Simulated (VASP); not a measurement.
# SrMn2As2 (P-3m1) in VASP: single point with PBEsol

Aim: the single point of SrMn2As2 with PBEsol.

Everything below comes from runs of VASP 6.6.1. Logs are shortened: lines on timing, memory, paths and dates and some standing lists are left out, and cuts for length are marked.

## Step 1: The cell of the first run

Symmetry: P-3m1, No. 164, trigonal system. Conventional cell: a = 4.169 Å, b = 4.169 Å, c = 7.519 Å, α = 90.00°, β = 90.00°, γ = 120.00°. Within 4.2 Å of Sr (site symmetry -3m) lie 6 As at 3.21 Å and 6 Mn at 3.78 Å and 6 Sr at 4.17 Å. Mn (site symmetry 3m) has 4 As at 2.48 to 2.53 Å and 3 Mn at 2.94 Å within 3.3 Å. As (site symmetry 3m) has 4 Mn at 2.48 to 2.53 Å and 3 Sr at 3.21 Å within 3.3 Å.

## Step 2: Single point, PBEsol, collinear spin, ferromagnetic start

Input file INCAR:

```
SYSTEM = SrMn2As2
PREC = Accurate
ENCUT = 520
EDIFF = 1E-6
ISMEAR = 1
SIGMA = 0.1
LREAL = .FALSE.
LASPH = .TRUE.
NELM = 150
ALGO = Normal
ISIF = 2
LWAVE = .FALSE.
LCHARG = .FALSE.
ISPIN = 2
MAGMOM = 0 2.8 2.8 0 0
LORBIT = 11
LMAXMIX = 4
GGA = PS
NBANDS = 35
```

Input file KPOINTS:

```
Automatic mesh
0
G
  8 8 4
  0 0 0
```

Input file POSCAR:

```
SrMn2As2
1.0
    4.1692870512      0.0000000000      0.0000000000
   -2.0846435256      3.6107084880      0.0000000000
    0.0000000000      0.0000000000      7.5191475060
Sr Mn As
1 2 2
Direct
    0.0000000000      0.0000000000      0.0000000000
    0.6666666667      0.3333333333      0.3876830000
    0.3333333333      0.6666666667      0.6123170000
    0.6666666667      0.3333333333      0.7179570000
    0.3333333333      0.6666666667      0.2820430000
```

Potentials or basis: VASP PAW PBE potentials, release 64 (Sr_sv, Mn_pv, As).

Started as:

```bash
> cat potpaw_PBE.64/Sr_sv/POTCAR potpaw_PBE.64/Mn_pv/POTCAR potpaw_PBE.64/As/POTCAR > POTCAR
> mpirun -np 1 vasp_std > vasp.out
```

OUTCAR:

```text
SYSTEM = SrMn2As2
   PREC = Accurate
   ENCUT = 520
   EDIFF = 1E-6
   ISMEAR = 1
   LREAL = .FALSE.
   LASPH = .TRUE.
   NELM = 150
   ISIF = 2
   ISPIN = 2
   LORBIT = 11
   GGA = PS

 ion  position               nearest neighbor table
   1  0.000  0.000  0.000-   5 3.21   4 3.21   5 3.21   4 3.21   4 3.21   5 3.21   3 3.78   2 3.78
                             3 3.78   2 3.78   3 3.78   2 3.78
   2  0.667  0.333  0.388-   4 2.48   5 2.53   5 2.53   5 2.53   3 2.94   3 2.94   3 2.94   1 3.78
                             1 3.78   1 3.78
   3  0.333  0.667  0.612-   5 2.48   4 2.53   4 2.53   4 2.53   2 2.94   2 2.94   2 2.94   1 3.78
                             1 3.78   1 3.78
   4  0.667  0.333  0.718-   2 2.48   3 2.53   3 2.53   3 2.53   1 3.21   1 3.21   1 3.21
   5  0.333  0.667  0.282-   3 2.48   2 2.53   2 2.53   2 2.53   1 3.21   1 3.21   1 3.21

  LATTYP: Found a hexagonal cell.
 ALAT       =     4.1692870512
 C/A-ratio  =     1.8034612186

  Lattice vectors:

 A1 = (   4.1692870512,   0.0000000000,   0.0000000000)
 A2 = (  -2.0846435256,   3.6107084880,   0.0000000000)
 A3 = (   0.0000000000,   0.0000000000,   7.5191475060)

Analysis of symmetry for initial positions (statically):
=====================================================================
 Subroutine PRICEL returns:
 Original cell was already a primitive cell.

 Routine SETGRP: Setting up the symmetry group for a
 hexagonal supercell.

 Subroutine GETGRP returns: Found 12 space group operations
 (whereof 12 operations were pure point group operations)
 out of a pool of 24 trial point group operations.

The static configuration has the point symmetry D_3d.

Analysis of symmetry for dynamics (positions and initial velocities):
=====================================================================
 Subroutine PRICEL returns:
 Original cell was already a primitive cell.

 Routine SETGRP: Setting up the symmetry group for a
 hexagonal supercell.

 Subroutine GETGRP returns: Found 12 space group operations
 (whereof 12 operations were pure point group operations)
 out of a pool of 24 trial point group operations.

The dynamic configuration has the point symmetry D_3d.

Analysis of structural, dynamic, and magnetic symmetry:
=====================================================================
 Subroutine PRICEL returns:
 Original cell was already a primitive cell.

 Routine SETGRP: Setting up the symmetry group for a
 hexagonal supercell.

 Subroutine GETGRP returns: Found 12 space group operations
 (whereof 12 operations were pure point group operations)
 out of a pool of 24 trial point group operations.

The overall configuration has the point symmetry D_3d.

 Subroutine INISYM returns: Found 12 space group operations
 (whereof 12 operations are pure point group operations),
 and found     1 'primitive' translations

----------------------------------------------------------------------------------------

                                     Primitive cell

  volume of cell :     113.1938

  direct lattice vectors                    reciprocal lattice vectors
     4.169287051  0.000000000  0.000000000     0.239849161  0.138476978  0.000000000
    -2.084643526  3.610708488  0.000000000     0.000000000  0.276953956  0.000000000
     0.000000000  0.000000000  7.519147506     0.000000000  0.000000000  0.132993800

  length of vectors
     4.169287051  4.169287039  7.519147506     0.276953955  0.276953956  0.132993800

  position of ions in fractional coordinates (direct lattice)
     0.000000000  0.000000000  0.000000000
     0.666666667  0.333333333  0.387683000
     0.333333333  0.666666667  0.612317000
     0.666666667  0.333333333  0.717957000
     0.333333333  0.666666667  0.282043000

  ion indices of the primitive-cell ions
   primitive index   ion index
                 1           1
                 2           2
                 3           3
                 4           4
                 5           5

----------------------------------------------------------------------------------------

 KPOINTS: Automatic mesh

Automatic generation of k-mesh.
 Grid dimensions read from file:
 generate k-points for:    8    8    4

 Generating k-lattice:

  Cartesian coordinates                     Fractional coordinates (reciprocal lattice)
     0.029981145  0.017309622  0.000000000     0.125000000 -0.000000000  0.000000000
     0.000000000  0.034619245  0.000000000     0.000000000  0.125000000  0.000000000
     0.000000000  0.000000000  0.033248450     0.000000000  0.000000000  0.250000000

  Length of vectors
     0.034619244  0.034619245  0.033248450

  Shift w.r.t. Gamma in fractional coordinates (k-lattice)
     0.000000000  0.000000000  0.000000000

 Subroutine IBZKPT returns following result:
 ===========================================

 Found     35 irreducible k-points:

 Following reciprocal coordinates:
            Coordinates               Weight
  0.000000  0.000000  0.000000      1.000000
  0.125000  0.000000  0.000000      6.000000
  0.250000  0.000000  0.000000      6.000000
  0.375000  0.000000  0.000000      6.000000
  0.500000  0.000000  0.000000      3.000000
  0.125000  0.125000  0.000000      6.000000
[... 16 lines left out ...]
 -0.125000  0.500000  0.250000     12.000000
  0.250000  0.250000  0.250000     12.000000
 [... further k-points ...]
   k-points           NKPTS =     35   k-points in BZ     NKDIM =     35   number of bands    NBANDS=     35
   number of dos      NEDOS =    301   number of ions     NIONS =      5
   total plane-waves  NPLWV =  57344
   dimension x,y,z NGX =    32 NGY =   32 NGZ =   56
   dimension x,y,z NGXF=    64 NGYF=   64 NGZF=  112
   ions per type =               1   2   2
   NGX,Y,Z   is equivalent  to a cutoff of  12.76, 12.76, 12.38 a.u.
   NGXF,Y,Z  is equivalent  to a cutoff of  25.52, 25.52, 24.76 a.u.
 SYSTEM =  SrMn2As2
   PREC   = accura    normal or accurate (medium, high low for compatibility)
   ISTART =      0    job   : 0-new  1-cont  2-samecut
   ICHARG =      2    charge: 1-file 2-atom 10-const
   ISPIN  =      2    spin polarized calculation?
   LNONCOLLINEAR =      F non collinear calculations
   LSORBIT =      F    spin-orbit coupling
   LASPH  =      T    aspherical Exc in radial PAW
   ENCUT  =  520.0 eV  38.22 Ry    6.18 a.u.   7.75  7.75 13.98*2*pi/ulx,y,z
   NELM   =    150;   NELMIN=  2; NELMDL= -5     # of ELM steps
   EDIFF  = 0.1E-05   stopping-criterion for ELM
   LREAL  =      F    real-space projection
   EDIFFG = 0.1E-04   stopping-criterion for IOM
   NSW    =      0    number of steps for IOM
   IBRION =     -1    ionic relax: 0-MD 1-quasi-New 2-CG
   NFREE  =      0    steps in history (QN), initial steepest desc. (CG)
   ISIF   =      2    stress and relaxation
   ISYM   =      2    0-nonsym 1-usesym 2-fastsym
   POTIM  = 0.5000    time-step for ionic-motion
   TEBEG  =    0.0;   TEEND  =   0.0 temperature during run
   PSTRESS=    0.0 pullay stress
   NELECT =      46.0000    total number of electrons
   NUPDOWN=      -1.0000    fix difference up-down
   EMIN   =  10.00;   EMAX   =-10.00  energy-range for DOS
   EFERMI =   0.00;   METHOD = LEGACY
   ISMEAR =     1;   SIGMA  =   0.10  broadening in eV -4-tet -1-fermi 0-gaus
   EFERMI_NEDOS =   21; number of points for ismear=-14 and -15
   IALGO  =     38    algorithm
   IMIX   =      4    mixing-type and parameters
     AMIX     =   0.40;   BMIX     =  1.00
     AMIX_MAG =   1.60;   BMIX_MAG =  1.00
  volume/ion in A,a.u.               =      22.64       152.77
  Fermi-wavevector in a.u.,A,eV,Ry     =   1.212606  2.291494 20.006199  1.470414
  Thomas-Fermi vector in A             =   2.348085
   LORBIT       =     11    0 simple, 1 ext, 2 COOP (PROOUT), +10 PAW based schemes
   GGA     = PS    functional components
   LHFCALC =     F    Hartree Fock is set to
   AEXX    =    0.0000 exact exchange contribution
   IVDW    =     0    specifies the selected vdW correction
   LEPSILON=     F    determine dielectric tensor
   LRPA    =     F    only Hartree local field effects (RPA)
 spin polarized calculation
 Methfessel and Paxton  Order N= 1 SIGMA  =   0.10
  energy-cutoff  :      520.00
  volume of cell :      113.19
 maximum number of plane-waves:      3088
 NGX is ok and might be reduce to    32
   NGX = 15   NGY = 15   NGZ = 27

 number of electron      45.9999993 magnetization       6.5909440

 Free energy of the ion-electron system (eV)
  ---------------------------------------------------
  ext. energy  EPLUGINS =         0.00000000
  ---------------------------------------------------
  free energy    TOTEN  =       -33.18652977 eV

  energy without entropy =      -33.18638714  energy(sigma->0) =      -33.18648222

 E-fermi :   4.3958     XC(G=0):  -9.9937

 val. band max:        4.3947330795   @ k =   0.2500   0.2500   0.5000
 cond. band min:       4.3965533537   @ k =   0.1250   0.0000   0.2500
 fundamental gap:      0.0018202743
 Fermi energy:         4.3957928743

 spin component 1

 k-point     1 :       0.0000    0.0000    0.0000
  band No.  band energies     occupation
      1     -45.0137      1.00000
      2     -45.0137      1.00000
      3     -44.9859      1.00000
      4     -44.9859      1.00000
      5     -44.8184      1.00000
      6     -44.7925      1.00000
[... 27 lines left out ...]
     34       8.2860      0.00000
     35       8.2860      0.00000

 k-point     2 :       0.1250    0.0000    0.0000
  band No.  band energies     occupation
      1     -45.0142      1.00000
      2     -45.0134      1.00000
      3     -44.9871      1.00000
      4     -44.9855      1.00000
      5     -44.8173      1.00000
      6     -44.7931      1.00000
[... 27 lines left out ...]
     34       8.5162      0.00000
     35       8.7677      0.00000
[... 796 lines left out ...]
     34       9.6849      0.00000
     35      10.2623      0.00000

 k-point    24 :       0.2500    0.2500    0.2500
  band No.  band energies     occupation
      1     -45.0181      1.00000
      2     -45.0080      1.00000
      3     -44.9973      1.00000
      4     -44.9829      1.00000
      5     -44.8079      1.00000
      6     -44.7994      1.00000
[... 27 lines left out ...]
     34      10.1686      0.00000
     35      10.2216      0.00000

 [... further k-points ...]

 spin component 2

 k-point     1 :       0.0000    0.0000    0.0000
  band No.  band energies     occupation
      1     -41.7509      1.00000
      2     -41.7210      1.00000
      3     -41.6325      1.00000
      4     -41.6325      1.00000
      5     -41.5999      1.00000
      6     -41.5999      1.00000
[... 27 lines left out ...]
     34       8.8809      0.00000
     35       8.8810      0.00000

 k-point     2 :       0.1250    0.0000    0.0000
  band No.  band energies     occupation
      1     -41.7503      1.00000
      2     -41.7227      1.00000
      3     -41.6331      1.00000
      4     -41.6312      1.00000
      5     -41.6006      1.00000
      6     -41.5994      1.00000
[... 27 lines left out ...]
     34       8.8774      0.00000
     35       9.3208      0.00000
[... 796 lines left out ...]
     34      10.1555      0.00000
     35      10.3654      0.00000

 k-point    24 :       0.2500    0.2500    0.2500
  band No.  band energies     occupation
      1     -41.7441      1.00000
      2     -41.7349      1.00000
      3     -41.6378      1.00000
      4     -41.6202      1.00000
      5     -41.6082      1.00000
      6     -41.5964      1.00000
[... 27 lines left out ...]
     34      10.3483      0.00000
     35      10.4802      0.00000

 [... further k-points ...]

------------------------ aborting loop because EDIFF is reached ----------------------------------------

  FORCE on cell =-STRESS in cart. coord.  units (eV):
  Direction    XX          YY          ZZ          XY          YZ          ZX
  --------------------------------------------------------------------------------------
  -------------------------------------------------------------------------------------
  Total       -4.1985693     -4.1985693     -4.6911112      0.0000000      0.0000000      0.0000000
  in kB      -59.4277216    -59.4277211    -66.3992965      0.0000000      0.0000000      0.0000000
  external PRESSURE =     -61.7515797 kB  Pullay stress =       0.0000000 kB

 VOLUME and BASIS-vectors are now :
 -----------------------------------------------------------------------------
  energy-cutoff  :      520.00
  volume of cell :      113.19
      direct lattice vectors                 reciprocal lattice vectors
     4.169287051  0.000000000  0.000000000     0.239849161  0.138476978  0.000000000
    -2.084643526  3.610708488  0.000000000     0.000000000  0.276953956  0.000000000
     0.000000000  0.000000000  7.519147506     0.000000000  0.000000000  0.132993800

 POSITION                                       TOTAL-FORCE (eV/Angst)
 -----------------------------------------------------------------------------------
      0.00000      0.00000      0.00000        -0.000000      0.000000      0.000000
      2.08464      1.20357      2.91505         0.000000      0.000000      0.159262
     -0.00000      2.40714      4.60410        -0.000000     -0.000000     -0.159262
      2.08464      1.20357      5.39842         0.000000     -0.000000     -0.271932
     -0.00000      2.40714      2.12072        -0.000000      0.000000      0.271932
 -----------------------------------------------------------------------------------
    total drift:                               -0.000000      0.000000      0.000000

  FREE ENERGIE OF THE ION-ELECTRON SYSTEM (eV)
  ---------------------------------------------------
  free  energy   TOTEN  =       -33.1865297659 eV

  energy  without entropy=      -33.1863871375  energy(sigma->0) =      -33.18648222

 total charge

# of ion       s       p       d       tot
------------------------------------------
    1        2.011   5.739   0.227   7.977
    2        0.279   6.224   5.035  11.538
    3        0.279   6.224   5.035  11.538
    4        1.206   1.573   0.038   2.817
    5        1.206   1.573   0.038   2.817
--------------------------------------------------
tot          4.980  21.332  10.374  36.686

 magnetization (x)

# of ion       s       p       d       tot
------------------------------------------
    1        0.001  -0.000   0.024   0.024
    2        0.032   0.032   3.085   3.149
    3        0.032   0.032   3.085   3.149
    4       -0.001  -0.108   0.011  -0.097
    5       -0.001  -0.108   0.011  -0.097
--------------------------------------------------
tot          0.064  -0.153   6.217   6.129
```

It took 9.2 min on 1 thread of Intel Xeon 8259CL, shared host; peak memory 0.42 GiB.

Results:

- Free energy: -33.1865 eV
- Pressure: -6.2 GPa
- Largest force: 0.272 eV/Å
- Net moment: 6.59 μB per cell
- Site moments: Sr +0.02; Mn +3.15; As -0.10 μB
- Valence electrons inside the program's atomic spheres: Sr 7.98; Mn 11.54; As 2.82

Forces on the atoms (eV/Å):
```
Sr   0.000  0.000  0.000
Mn   0.000  0.000  0.159
Mn   0.000  0.000 -0.159
As   0.000  0.000 -0.272
As   0.000  0.000  0.272
```

Levels at points of the mesh, in eV from the Fermi level:
Spin up:
| k point | band 22 | band 23 | band 24 | band 25 | band 26 | band 27 | band 28 | band 29 | band 30 | band 31 |
| --- | --- | --- | --- | --- | --- | --- | --- | --- | --- | --- |
| (0.00, 0.00, 0.00) | -1.46 | -1.46 | 0.49 | 0.49 | 0.98 | 1.35 | 1.70 | 1.70 | 2.37 | 2.86 |
| (0.50, 0.00, 0.00) | -1.90 | -1.62 | -1.42 | -1.18 | -1.05 | -0.81 | 0.59 | 2.17 | 3.57 | 3.96 |
| (0.00, 0.00, 0.50) | -1.50 | -1.50 | -0.34 | 0.87 | 0.87 | 0.98 | 0.98 | 2.42 | 2.70 | 3.49 |
| (0.50, 0.00, 0.50) | -1.98 | -1.58 | -1.47 | -1.33 | -1.13 | 0.19 | 0.94 | 1.59 | 2.92 | 3.16 |
Spin down:
| k point | band 16 | band 17 | band 18 | band 19 | band 20 | band 21 | band 22 | band 23 | band 24 | band 25 |
| --- | --- | --- | --- | --- | --- | --- | --- | --- | --- | --- |
| (0.00, 0.00, 0.00) | -2.20 | -2.19 | -2.19 | 0.00 | 0.00 | 1.00 | 1.25 | 1.25 | 1.47 | 2.32 |
| (0.50, 0.00, 0.00) | -2.50 | -2.29 | -2.02 | -0.48 | -0.12 | 0.20 | 0.78 | 0.83 | 1.12 | 1.35 |
| (0.00, 0.00, 0.50) | -2.37 | -2.02 | -2.02 | 0.14 | 0.14 | 1.09 | 1.09 | 1.17 | 1.22 | 2.01 |
| (0.50, 0.00, 0.50) | -2.37 | -2.23 | -2.08 | -0.17 | -0.15 | 0.07 | 0.48 | 1.05 | 1.15 | 1.39 |

Caveat: the cell stands under tension; the PAW data sets were made with another functional, which shifts forces and pressure a little; the run started ferromagnetic, and an antiferromagnetic order may lie lower in energy.
